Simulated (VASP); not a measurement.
# AlSi31H (a cell with a defect) in VASP: further runs

The runs below take AlSi31H (a cell with a defect) through single point, with PBE.

All numbers are computed with VASP 6.6.1; they aren't measurements. Logs are shortened: lines on timing, memory, paths and dates and some standing lists are left out, and cuts for length are marked.

## (1) The cell of the first run

The cell holds a defect, 33 atoms: a = 9.474 Å, b = 9.474 Å, c = 9.474 Å, α = 109.47°, β = 109.47°, γ = 109.47°.

## (2) Single point, PBE

INCAR reads:

```
SYSTEM = AlSi31H
PREC = Accurate
ENCUT = 400
EDIFF = 1E-6
ISMEAR = 0
SIGMA = 0.01
LREAL = Auto
LASPH = .True.
NELM = 120
ALGO = Normal
ISIF = 2
LWAVE = .False.
LCHARG = .True.
GGA = PE
LELF = .True.
LVHAR = .True.
NBANDS = 86
GGA_COMPAT = .False.
```

KPOINTS reads:

```
Automatic mesh
0
Gamma
  1 1 1
  0.25 0.25 0.25
```

POSCAR reads:

```
AlSi31H
1.0
   -5.4697269700      5.4697269700      5.4697269700
    5.4697269700     -5.4697269700      5.4697269700
    5.4697269700      5.4697269700     -5.4697269700
Si Al H
31 1 1
Direct
   -0.0002189299     -0.0001207053      0.2524170077
   -0.0002189299      0.2524170077     -0.0001207053
   -0.0046482996      0.5000000000      0.7516953050
   -0.0046482996      0.7516953050      0.5000000000
    0.2519320481      0.0018894464      0.0018894464
    0.2473640624      0.2474622870      0.7475829923
    0.2080677476      0.5000000000      0.5000000000
    0.2473640624      0.7475829923      0.2474622870
    0.4999017753      0.0001207053      0.7525377130
    0.4989942476      0.2356808661      0.5000000000
    0.4989942476      0.5000000000      0.2356808661
    0.4999017753      0.7525377130      0.0001207053
    0.7500426017     -0.0018894464      0.5000000000
    0.7436563955      0.2483046950      0.2483046950
    0.7500426017      0.5000000000     -0.0018894464
    0.7633133815      0.7643191339      0.7643191339
   -0.0019005139      0.0001116388      0.5000000000
   -0.0119767486      0.2428500554      0.2428500554
   -0.0019005139      0.5000000000      0.0001116388
    0.0042840171      0.7546340322      0.7546340322
    0.2477386298     -0.0034122841      0.2486647616
    0.2477386298      0.2486647616     -0.0034122841
    0.2451731959      0.5000000000      0.7571499446
    0.2451731959      0.7571499446      0.5000000000
    0.4979878474     -0.0001116388     -0.0001116388
    0.4990738682      0.2479229542      0.7513352384
    0.4990738682      0.7513352384      0.2479229542
    0.7511509139      0.0034122841      0.7520770458
    0.7496499849      0.2453659678      0.5000000000
    0.7496499849      0.5000000000      0.2453659678
    0.7511509139      0.7520770458      0.0034122841
    0.5468768429      0.5000000000      0.5000000000
    0.3669201657      0.5000000000      0.5000000000
```

Potentials or basis: VASP PAW PBE potentials, release 64 (Si, Al, H).

Command:

```sh
> cat potpaw_PBE.64/Si/POTCAR potpaw_PBE.64/Al/POTCAR potpaw_PBE.64/H/POTCAR > POTCAR
> mpirun -np 1 vasp_std > vasp.out
```

OUTCAR:

```text
SYSTEM = AlSi31H
   PREC = Accurate
   ENCUT = 400
   EDIFF = 1E-6
   ISMEAR = 0
   LREAL = Auto
   LASPH = .True.
   NELM = 120
   ISIF = 2
   GGA = PE

 ion  position               nearest neighbor table
   1  1.000  1.000  0.252-  17 2.35  31 2.35  18 2.37  21 2.37
   2  1.000  0.252  1.000-  19 2.35  28 2.35  18 2.37  22 2.37
   3  0.995  0.500  0.752-  19 2.34  23 2.35  29 2.38  20 2.38
   4  0.995  0.752  0.500-  17 2.34  24 2.35  30 2.38  20 2.38
   5  0.252  0.002  0.002-  20 2.34  25 2.34  22 2.37  21 2.37
   6  0.247  0.247  0.748-  17 2.35  22 2.35  23 2.37  26 2.37
   7  0.208  0.500  0.500-  33 1.50  18 2.34  24 2.34  23 2.34  32 3.21
   8  0.247  0.748  0.247-  19 2.35  21 2.35  24 2.37  27 2.37
   9  0.500  0.000  0.753-  25 2.35  26 2.35  24 2.37  28 2.37
  10  0.499  0.236  0.500-  21 2.34  26 2.34  29 2.35  32 2.39
  11  0.499  0.500  0.236-  22 2.34  27 2.34  30 2.35  32 2.39
  12  0.500  0.753  0.000-  25 2.35  27 2.35  23 2.37  31 2.37
  13  0.750  0.998  0.500-  29 2.34  17 2.34  27 2.37  28 2.37
[... 16 lines left out ...]
  30  0.750  0.500  0.245-  15 2.34  11 2.35   4 2.38  14 2.38
  31  0.751  0.752  0.003-  16 2.34   1 2.35  15 2.37  12 2.37
  32  0.547  0.500  0.500-  33 1.70  16 2.39  10 2.39  11 2.39   7 3.21
  33  0.367  0.500  0.500-   7 1.50  32 1.70

  LATTYP: Found a body centered cubic cell.
 ALAT       =    10.9394539400

  Lattice vectors:

 A1 = (  -5.4697269700,   5.4697269700,   5.4697269700)
 A2 = (   5.4697269700,  -5.4697269700,   5.4697269700)
 A3 = (   5.4697269700,   5.4697269700,  -5.4697269700)

Analysis of symmetry for initial positions (statically):
=====================================================================
 Subroutine PRICEL returns:
 Original cell was already a primitive cell.

 Routine SETGRP: Setting up the symmetry group for a
 body centered cubic supercell.

 Subroutine GETGRP returns: Found  6 space group operations
 (whereof  2 operations were pure point group operations)
 out of a pool of 48 trial point group operations.

The static configuration has the point symmetry C_1h.
 The point group associated with its full space group is C_3v.

Analysis of symmetry for dynamics (positions and initial velocities):
=====================================================================
 Subroutine PRICEL returns:
 Original cell was already a primitive cell.

 Routine SETGRP: Setting up the symmetry group for a
 body centered cubic supercell.

 Subroutine GETGRP returns: Found  6 space group operations
 (whereof  2 operations were pure point group operations)
 out of a pool of 48 trial point group operations.

The dynamic configuration has the point symmetry C_1h.
 The point group associated with its full space group is C_3v.

 Subroutine INISYM returns: Found  6 space group operations
 (whereof  2 operations are pure point group operations),
 and found     1 'primitive' translations

----------------------------------------------------------------------------------------

                                     Primitive cell

  volume of cell :     654.5713

  direct lattice vectors                    reciprocal lattice vectors
    -5.469726970  5.469726970  5.469726970     0.000000000  0.091412241  0.091412241
     5.469726970 -5.469726970  5.469726970     0.091412241  0.000000000  0.091412241
     5.469726970  5.469726970 -5.469726970     0.091412241  0.091412241  0.000000000

  length of vectors
     9.473845016  9.473845016  9.473845016     0.129276431  0.129276431  0.129276431

  position of ions in fractional coordinates (direct lattice)
     0.999781070  0.999879295  0.252417008
     0.999781070  0.252417008  0.999879295
     0.995351700  0.500000000  0.751695305
     0.995351700  0.751695305  0.500000000
     0.251932048  0.001889446  0.001889446
     0.247364062  0.247462287  0.747582992
[... 25 lines left out ...]
     0.546876843  0.500000000  0.500000000
     0.366920166  0.500000000  0.500000000

  ion indices of the primitive-cell ions
   primitive index   ion index
                 1           1
[... 48 lines left out ...]
   PSTRESS=    0.0 pullay stress
   NELECT =     128.0000    total number of electrons
   NUPDOWN=      -1.0000    fix difference up-down
   EMIN   =  10.00;   EMAX   =-10.00  energy-range for DOS
   EFERMI =   0.00;   METHOD = LEGACY
   ISMEAR =     0;   SIGMA  =   0.01  broadening in eV -4-tet -1-fermi 0-gaus
   EFERMI_NEDOS =   21; number of points for ismear=-14 and -15
   IALGO  =     38    algorithm
   IMIX   =      4    mixing-type and parameters
     AMIX     =   0.40;   BMIX     =  1.00
     AMIX_MAG =   1.60;   BMIX_MAG =  1.00
  volume/ion in A,a.u.               =      19.84       133.86
  Fermi-wavevector in a.u.,A,eV,Ry     =   0.950224  1.795662 12.285041  0.902925
  Thomas-Fermi vector in A             =   2.078580
   LORBIT       =      0    0 simple, 1 ext, 2 COOP (PROOUT), +10 PAW based schemes
   GGA     = PE    functional components
   LHFCALC =     F    Hartree Fock is set to
   AEXX    =    0.0000 exact exchange contribution
   IVDW    =     0    specifies the selected vdW correction
   LEPSILON=     F    determine dielectric tensor
   LRPA    =     F    only Hartree local field effects (RPA)
 non-spin polarized calculation
 Gauss-broadening in eV      SIGMA  =   0.01
  energy-cutoff  :      400.00
  volume of cell :      654.57
 maximum number of plane-waves:     11872
 NGX is ok and might be reduce to    64
   NGX = 31   NGY = 31   NGZ = 31

 number of electron     127.9999994 magnetization

 Free energy of the ion-electron system (eV)
  ---------------------------------------------------
  ext. energy  EPLUGINS =         0.00000000
  ---------------------------------------------------
  free energy    TOTEN  =      -171.61127637 eV

  energy without entropy =     -171.61127637  energy(sigma->0) =     -171.61127637

 E-fermi :   5.3092     XC(G=0):  -9.3046

 val. band max:        5.2286790171   @ k =   0.2500   0.2500   0.2500
 cond. band min:       6.8381368785   @ k =   0.2500   0.2500   0.2500
 fundamental gap:      1.6094578614
 Fermi energy:         5.3092325944

 k-point     1 :       0.2500    0.2500    0.2500
  band No.  band energies     occupation
      1      -5.5520      2.00000
      2      -5.4447      2.00000
      3      -5.4447      2.00000
      4      -5.2556      2.00000
      5      -3.8953      2.00000
      6      -3.6113      2.00000
[... 68 lines left out ...]
     75       7.3635      0.00000
     76       7.3635      0.00000
 [bands above 76 left out]

------------------------ aborting loop because EDIFF is reached ----------------------------------------

  FORCE on cell =-STRESS in cart. coord.  units (eV):
  Direction    XX          YY          ZZ          XY          YZ          ZX
  --------------------------------------------------------------------------------------
  -------------------------------------------------------------------------------------
  Total        8.9547912      8.9547912      8.9547912     -0.6648904      0.6648904     -0.6648904
  in kB       21.9184132     21.9184132     21.9184132     -1.6274352      1.6274352     -1.6274352
  external PRESSURE =      21.9184132 kB  Pullay stress =       0.0000000 kB

 VOLUME and BASIS-vectors are now :
 -----------------------------------------------------------------------------
  energy-cutoff  :      400.00
  volume of cell :      654.57
      direct lattice vectors                 reciprocal lattice vectors
    -5.469726970  5.469726970  5.469726970     0.000000000  0.091412241  0.091412241
     5.469726970 -5.469726970  5.469726970     0.091412241  0.000000000  0.091412241
     5.469726970  5.469726970 -5.469726970     0.091412241  0.091412241  0.000000000

 POSITION                                       TOTAL-FORCE (eV/Angst)
 -----------------------------------------------------------------------------------
      1.38119      1.38011      9.55694         0.000507     -0.004603      0.002268
      1.38119      9.55694      1.38011         0.000507      0.002268     -0.004603
      1.40213      6.82101      4.06760        -0.002723     -0.001941      0.002723
      1.40213      4.06760      6.82101        -0.002723      0.002723     -0.001941
     -1.35733      1.37800      1.37800        -0.003824      0.002478      0.002478
      4.08961      4.08854     -1.38251         0.004603     -0.000507      0.002268
[... 25 lines left out ...]
      2.47846      2.99127      2.99127        -0.009896      0.009896      0.009896
      3.46277      2.00695      2.00695         0.027312     -0.027312     -0.027312
 -----------------------------------------------------------------------------------
    total drift:                               -0.000249      0.000248      0.000248

  FREE ENERGIE OF THE ION-ELECTRON SYSTEM (eV)
  ---------------------------------------------------
  free  energy   TOTEN  =      -171.6112763695 eV

  energy  without entropy=     -171.6112763695  energy(sigma->0) =     -171.61127637
```

Run time: 3.3 min. Hardware: 1 thread of Intel Xeon 8259CL, shared host; peak memory 0.58 GiB.

Results:

| Property | Result |
| --- | --- |
| Free energy | -171.6113 eV |
| Pressure | 2.2 GPa |
| Largest force | 0.047 eV/Å |
| Band gap on the k mesh | 1.61 eV |

Forces on the atoms (eV/Å):
```
Si   0.001 -0.005  0.002
Si   0.001  0.002 -0.005
Si  -0.003 -0.002  0.003
Si  -0.003  0.003 -0.002
Si  -0.004  0.002  0.002
Si   0.005 -0.001  0.002
Si  -0.021  0.021  0.021
Si   0.005  0.002 -0.001
Si  -0.002 -0.005 -0.001
Si   0.004 -0.004  0.004
Si   0.004  0.004 -0.004
Si  -0.002 -0.001 -0.005
Si  -0.002  0.002  0.004
Si   0.002  0.003  0.003
Si  -0.002  0.004  0.002
Si  -0.004 -0.004 -0.004
Si  -0.005  0.005  0.002
Si   0.009  0.004  0.004
Si  -0.005  0.002  0.005
Si   0.005 -0.002 -0.002
Si   0.001 -0.005  0.001
Si   0.001  0.001 -0.005
Si  -0.004 -0.009  0.004
Si  -0.004  0.004 -0.009
Si  -0.002  0.005  0.005
Si   0.005 -0.001  0.001
Si   0.005  0.001 -0.001
Si  -0.001 -0.005 -0.001
Si   0.002 -0.002 -0.005
Si   0.002 -0.005 -0.002
Si  -0.001 -0.001 -0.005
Al  -0.010  0.010  0.010
H    0.027 -0.027 -0.027
```

Caveat: the k points lie up to 0.81 Å⁻¹ apart, too coarse for converged energies, forces and pressures.

## (3) Single point, PBE

INCAR reads:

```
PREC = Accurate ; ENCUT = 400
EDIFF = 1E-6 ; ISMEAR = 0
SIGMA = 0.01 ; LREAL = Auto
LASPH = T ; NELM = 120
ALGO = Normal ; ISIF = 2
LWAVE = F ; LCHARG = F
GGA = PE ; NBANDS = 86
GGA_COMPAT = F
```

KPOINTS is that of step 2.

Edit POSCAR of step 2 so:

```diff
@@ -2,5 +2,5 @@
 1.0
-   -5.4697269700      5.4697269700      5.4697269700
-    5.4697269700     -5.4697269700      5.4697269700
-    5.4697269700      5.4697269700     -5.4697269700
+   -5.4697269702      5.4697269702      5.4697269702
+    5.4697269702     -5.4697269702      5.4697269702
+    5.4697269702      5.4697269702     -5.4697269702
 Si Al H
```

Potentials or basis: VASP PAW PBE potentials, release 64 (Si, Al, H).

Command:

```sh
> cat potpaw_PBE.64/Si/POTCAR potpaw_PBE.64/Al/POTCAR potpaw_PBE.64/H/POTCAR > POTCAR
> mpirun -np 1 vasp_std > vasp.out
```

Run time: 2.6 min. Hardware: 1 thread of Intel Xeon 8259CL, shared host; peak memory 0.57 GiB.

Results (log left out):

| Item | Value |
| --- | --- |
| Free energy | -171.6113 eV |
| Pressure | 2.2 GPa |
| Largest force | 0.047 eV/Å |
| Band gap on the k mesh | 1.61 eV |

Forces in eV/Å, atoms in the order of the input:
```
Si   0.001 -0.005  0.002
Si   0.001  0.002 -0.005
Si  -0.003 -0.002  0.003
Si  -0.003  0.003 -0.002
Si  -0.004  0.002  0.002
Si   0.005 -0.001  0.002
Si  -0.021  0.021  0.021
Si   0.005  0.002 -0.001
Si  -0.002 -0.005 -0.001
Si   0.004 -0.004  0.004
Si   0.004  0.004 -0.004
Si  -0.002 -0.001 -0.005
Si  -0.002  0.002  0.004
Si   0.002  0.003  0.003
Si  -0.002  0.004  0.002
Si  -0.004 -0.004 -0.004
Si  -0.005  0.005  0.002
Si   0.009  0.004  0.004
Si  -0.005  0.002  0.005
Si   0.005 -0.002 -0.002
Si   0.001 -0.005  0.001
Si   0.001  0.001 -0.005
Si  -0.004 -0.009  0.004
Si  -0.004  0.004 -0.009
Si  -0.002  0.005  0.005
Si   0.005 -0.001  0.001
Si   0.005  0.001 -0.001
Si  -0.001 -0.005 -0.001
Si   0.002 -0.002 -0.005
Si   0.002 -0.005 -0.002
Si  -0.001 -0.001 -0.005
Al  -0.010  0.010  0.010
H    0.027 -0.027 -0.027
```

Stress tensor (GPa, compression positive):
```
 2.19 -0.16 -0.16
-0.16  2.19  0.16
-0.16  0.16  2.19
```

Levels at points of the mesh, in eV from the valence-band top:
```csv
k point,band 60,band 61,band 62,band 63,band 64,band 65,band 66,band 67,band 68,band 69
"(0.25, 0.25, 0.25)",-0.38,-0.38,-0.36,0.00,0.00,1.61,1.79,1.83,1.83,1.86
```

Caveat: the k points lie up to 0.81 Å⁻¹ apart, too coarse for converged energies, forces and pressures.

## (4) Single point, PBE

INCAR reads:

```
SYSTEM = AlSi31H
PREC = Accurate
ENCUT = 400
EDIFF = 1E-6
ISMEAR = 0
SIGMA = 0.01
LREAL = Auto
LASPH = .True.
NELM = 120
ALGO = Normal
ISIF = 2
LWAVE = .False.
LCHARG = .True.
GGA = PE
LELF = .True.
LVHAR = .True.
NBANDS = 86
GGA_COMPAT = .False.
```

KPOINTS is that of step 3.

POSCAR reads:

```
AlSi31H
1.0
   -5.4697269700      5.4697269700      5.4697269700
    5.4697269700     -5.4697269700      5.4697269700
    5.4697269700      5.4697269700     -5.4697269700
Si Al H
31 1 1
Direct
   -0.0002189322     -0.0001207081      0.2524170059
   -0.0002189322      0.2524170059     -0.0001207081
   -0.0046482978      0.5000000000      0.7516953065
   -0.0046482978      0.7516953065      0.5000000000
    0.2519320504      0.0018894463      0.0018894463
    0.2473640619      0.2474622860      0.7475829941
    0.2080677412      0.5000000000      0.5000000000
    0.2473640619      0.7475829941      0.2474622860
    0.4999017759      0.0001207081      0.7525377140
    0.4989942473      0.2356808621      0.5000000000
    0.4989942473      0.5000000000      0.2356808621
    0.4999017759      0.7525377140      0.0001207081
    0.7500426041     -0.0018894463      0.5000000000
    0.7436563957      0.2483046935      0.2483046935
    0.7500426041      0.5000000000     -0.0018894463
    0.7633133853      0.7643191379      0.7643191379
   -0.0019005124      0.0001116380      0.5000000000
   -0.0119767513      0.2428500526      0.2428500526
   -0.0019005124      0.5000000000      0.0001116380
    0.0042840206      0.7546340354      0.7546340354
    0.2477386284     -0.0034122867      0.2486647601
    0.2477386284      0.2486647601     -0.0034122867
    0.2451731960      0.5000000000      0.7571499474
    0.2451731960      0.7571499474      0.5000000000
    0.4979878496     -0.0001116380     -0.0001116380
    0.4990738683      0.2479229531      0.7513352399
    0.4990738683      0.7513352399      0.2479229531
    0.7511509152      0.0034122867      0.7520770469
    0.7496499853      0.2453659646      0.5000000000
    0.7496499853      0.5000000000      0.2453659646
    0.7511509152      0.7520770469      0.0034122867
    0.5468768410      0.5000000000      0.5000000000
    0.3669201575      0.5000000000      0.5000000000
```

Command:

```sh
> cat potpaw_PBE.64/Si/POTCAR potpaw_PBE.64/Al/POTCAR potpaw_PBE.64/H/POTCAR > POTCAR
> mpirun -np 1 vasp_std > vasp.out
```

It took 3.1 min on 1 thread of Intel Xeon 8259CL, shared host; peak memory 0.58 GiB.

It converged, with:

| Item | Value |
| --- | --- |
| Free energy | -171.6113 eV |
| Pressure | 2.2 GPa |
| Largest force | 0.047 eV/Å |
| Band gap on the k mesh | 1.61 eV |

Forces on the atoms (eV/Å):
```
Si   0.001 -0.005  0.002
Si   0.001  0.002 -0.005
Si  -0.003 -0.002  0.003
Si  -0.003  0.003 -0.002
Si  -0.004  0.002  0.002
Si   0.005 -0.001  0.002
Si  -0.021  0.021  0.021
Si   0.005  0.002 -0.001
Si  -0.002 -0.005 -0.001
Si   0.004 -0.004  0.004
Si   0.004  0.004 -0.004
Si  -0.002 -0.001 -0.005
Si  -0.002  0.002  0.004
Si   0.002  0.003  0.003
Si  -0.002  0.004  0.002
Si  -0.004 -0.004 -0.004
Si  -0.005  0.005  0.002
Si   0.009  0.004  0.004
Si  -0.005  0.002  0.005
Si   0.005 -0.002 -0.002
Si   0.001 -0.005  0.001
Si   0.001  0.001 -0.005
Si  -0.004 -0.009  0.004
Si  -0.004  0.004 -0.009
Si  -0.002  0.005  0.005
Si   0.005 -0.001  0.001
Si   0.005  0.001 -0.001
Si  -0.001 -0.005 -0.001
Si   0.002 -0.002 -0.005
Si   0.002 -0.005 -0.002
Si  -0.001 -0.001 -0.005
Al  -0.010  0.010  0.010
H    0.027 -0.027 -0.027
```

Stress tensor (GPa, compression positive):
```
 2.19 -0.16 -0.16
-0.16  2.19  0.16
-0.16  0.16  2.19
```

Levels at points of the mesh, in eV from the valence-band top:
```csv
k point,band 62,band 63,band 64,band 65,band 66,band 67
"(0.25, 0.25, 0.25)",-0.36,0.00,0.00,1.61,1.79,1.83
```

Caveat: the k points lie up to 0.81 Å⁻¹ apart, too coarse for converged energies, forces and pressures.

## (5) Single point, PBE

INCAR reads:

```
PREC = Accurate ; ENCUT = 400
EDIFF = 1E-6 ; ISMEAR = 0
SIGMA = 0.01 ; LREAL = Auto
LASPH = T ; NELM = 120
ALGO = Normal ; ISIF = 2
LWAVE = F ; LCHARG = F
GGA = PE ; NBANDS = 86
GGA_COMPAT = F
```

KPOINTS is that of step 4.

Edit POSCAR of step 4 so:

```diff
@@ -2,5 +2,5 @@
 1.0
-   -5.4697269700      5.4697269700      5.4697269700
-    5.4697269700     -5.4697269700      5.4697269700
-    5.4697269700      5.4697269700     -5.4697269700
+   -5.4697269702      5.4697269702      5.4697269702
+    5.4697269702     -5.4697269702      5.4697269702
+    5.4697269702      5.4697269702     -5.4697269702
 Si Al H
```

Command:

```sh
> cat potpaw_PBE.64/Si/POTCAR potpaw_PBE.64/Al/POTCAR potpaw_PBE.64/H/POTCAR > POTCAR
> mpirun -np 1 vasp_std > vasp.out
```

Wall time 4.8 min (1 thread of Intel Xeon 8259CL, shared host); peak memory 0.57 GiB.

It converged, with:

```
Free energy            : -171.6113 eV
Pressure               : 2.2 GPa
Largest force          : 0.047 eV/Å
Band gap on the k mesh : 1.61 eV
```

Forces on the atoms (eV/Å):
```
Si   0.001 -0.005  0.002
Si   0.001  0.002 -0.005
Si  -0.003 -0.002  0.003
Si  -0.003  0.003 -0.002
Si  -0.004  0.002  0.002
Si   0.005 -0.001  0.002
Si  -0.021  0.021  0.021
Si   0.005  0.002 -0.001
Si  -0.002 -0.005 -0.001
Si   0.004 -0.004  0.004
Si   0.004  0.004 -0.004
Si  -0.002 -0.001 -0.005
Si  -0.002  0.002  0.004
Si   0.002  0.003  0.003
Si  -0.002  0.004  0.002
Si  -0.004 -0.004 -0.004
Si  -0.005  0.005  0.002
Si   0.009  0.004  0.004
Si  -0.005  0.002  0.005
Si   0.005 -0.002 -0.002
Si   0.001 -0.005  0.001
Si   0.001  0.001 -0.005
Si  -0.004 -0.009  0.004
Si  -0.004  0.004 -0.009
Si  -0.002  0.005  0.005
Si   0.005 -0.001  0.001
Si   0.005  0.001 -0.001
Si  -0.001 -0.005 -0.001
Si   0.002 -0.002 -0.005
Si   0.002 -0.005 -0.002
Si  -0.001 -0.001 -0.005
Al  -0.010  0.010  0.010
H    0.027 -0.027 -0.027
```

Stress tensor (GPa, compression positive):
```
 2.19 -0.16 -0.16
-0.16  2.19  0.16
-0.16  0.16  2.19
```

Levels at points of the mesh, in eV from the valence-band top:
```
           k point  band 60  band 61  band 62  band 63  band 64  band 65  band 66  band 67  band 68  band 69
(0.25, 0.25, 0.25)    -0.38    -0.38    -0.36     0.00     0.00     1.61     1.79     1.83     1.83     1.86
```

Caveat: the k points lie up to 0.81 Å⁻¹ apart, too coarse for converged energies, forces and pressures.
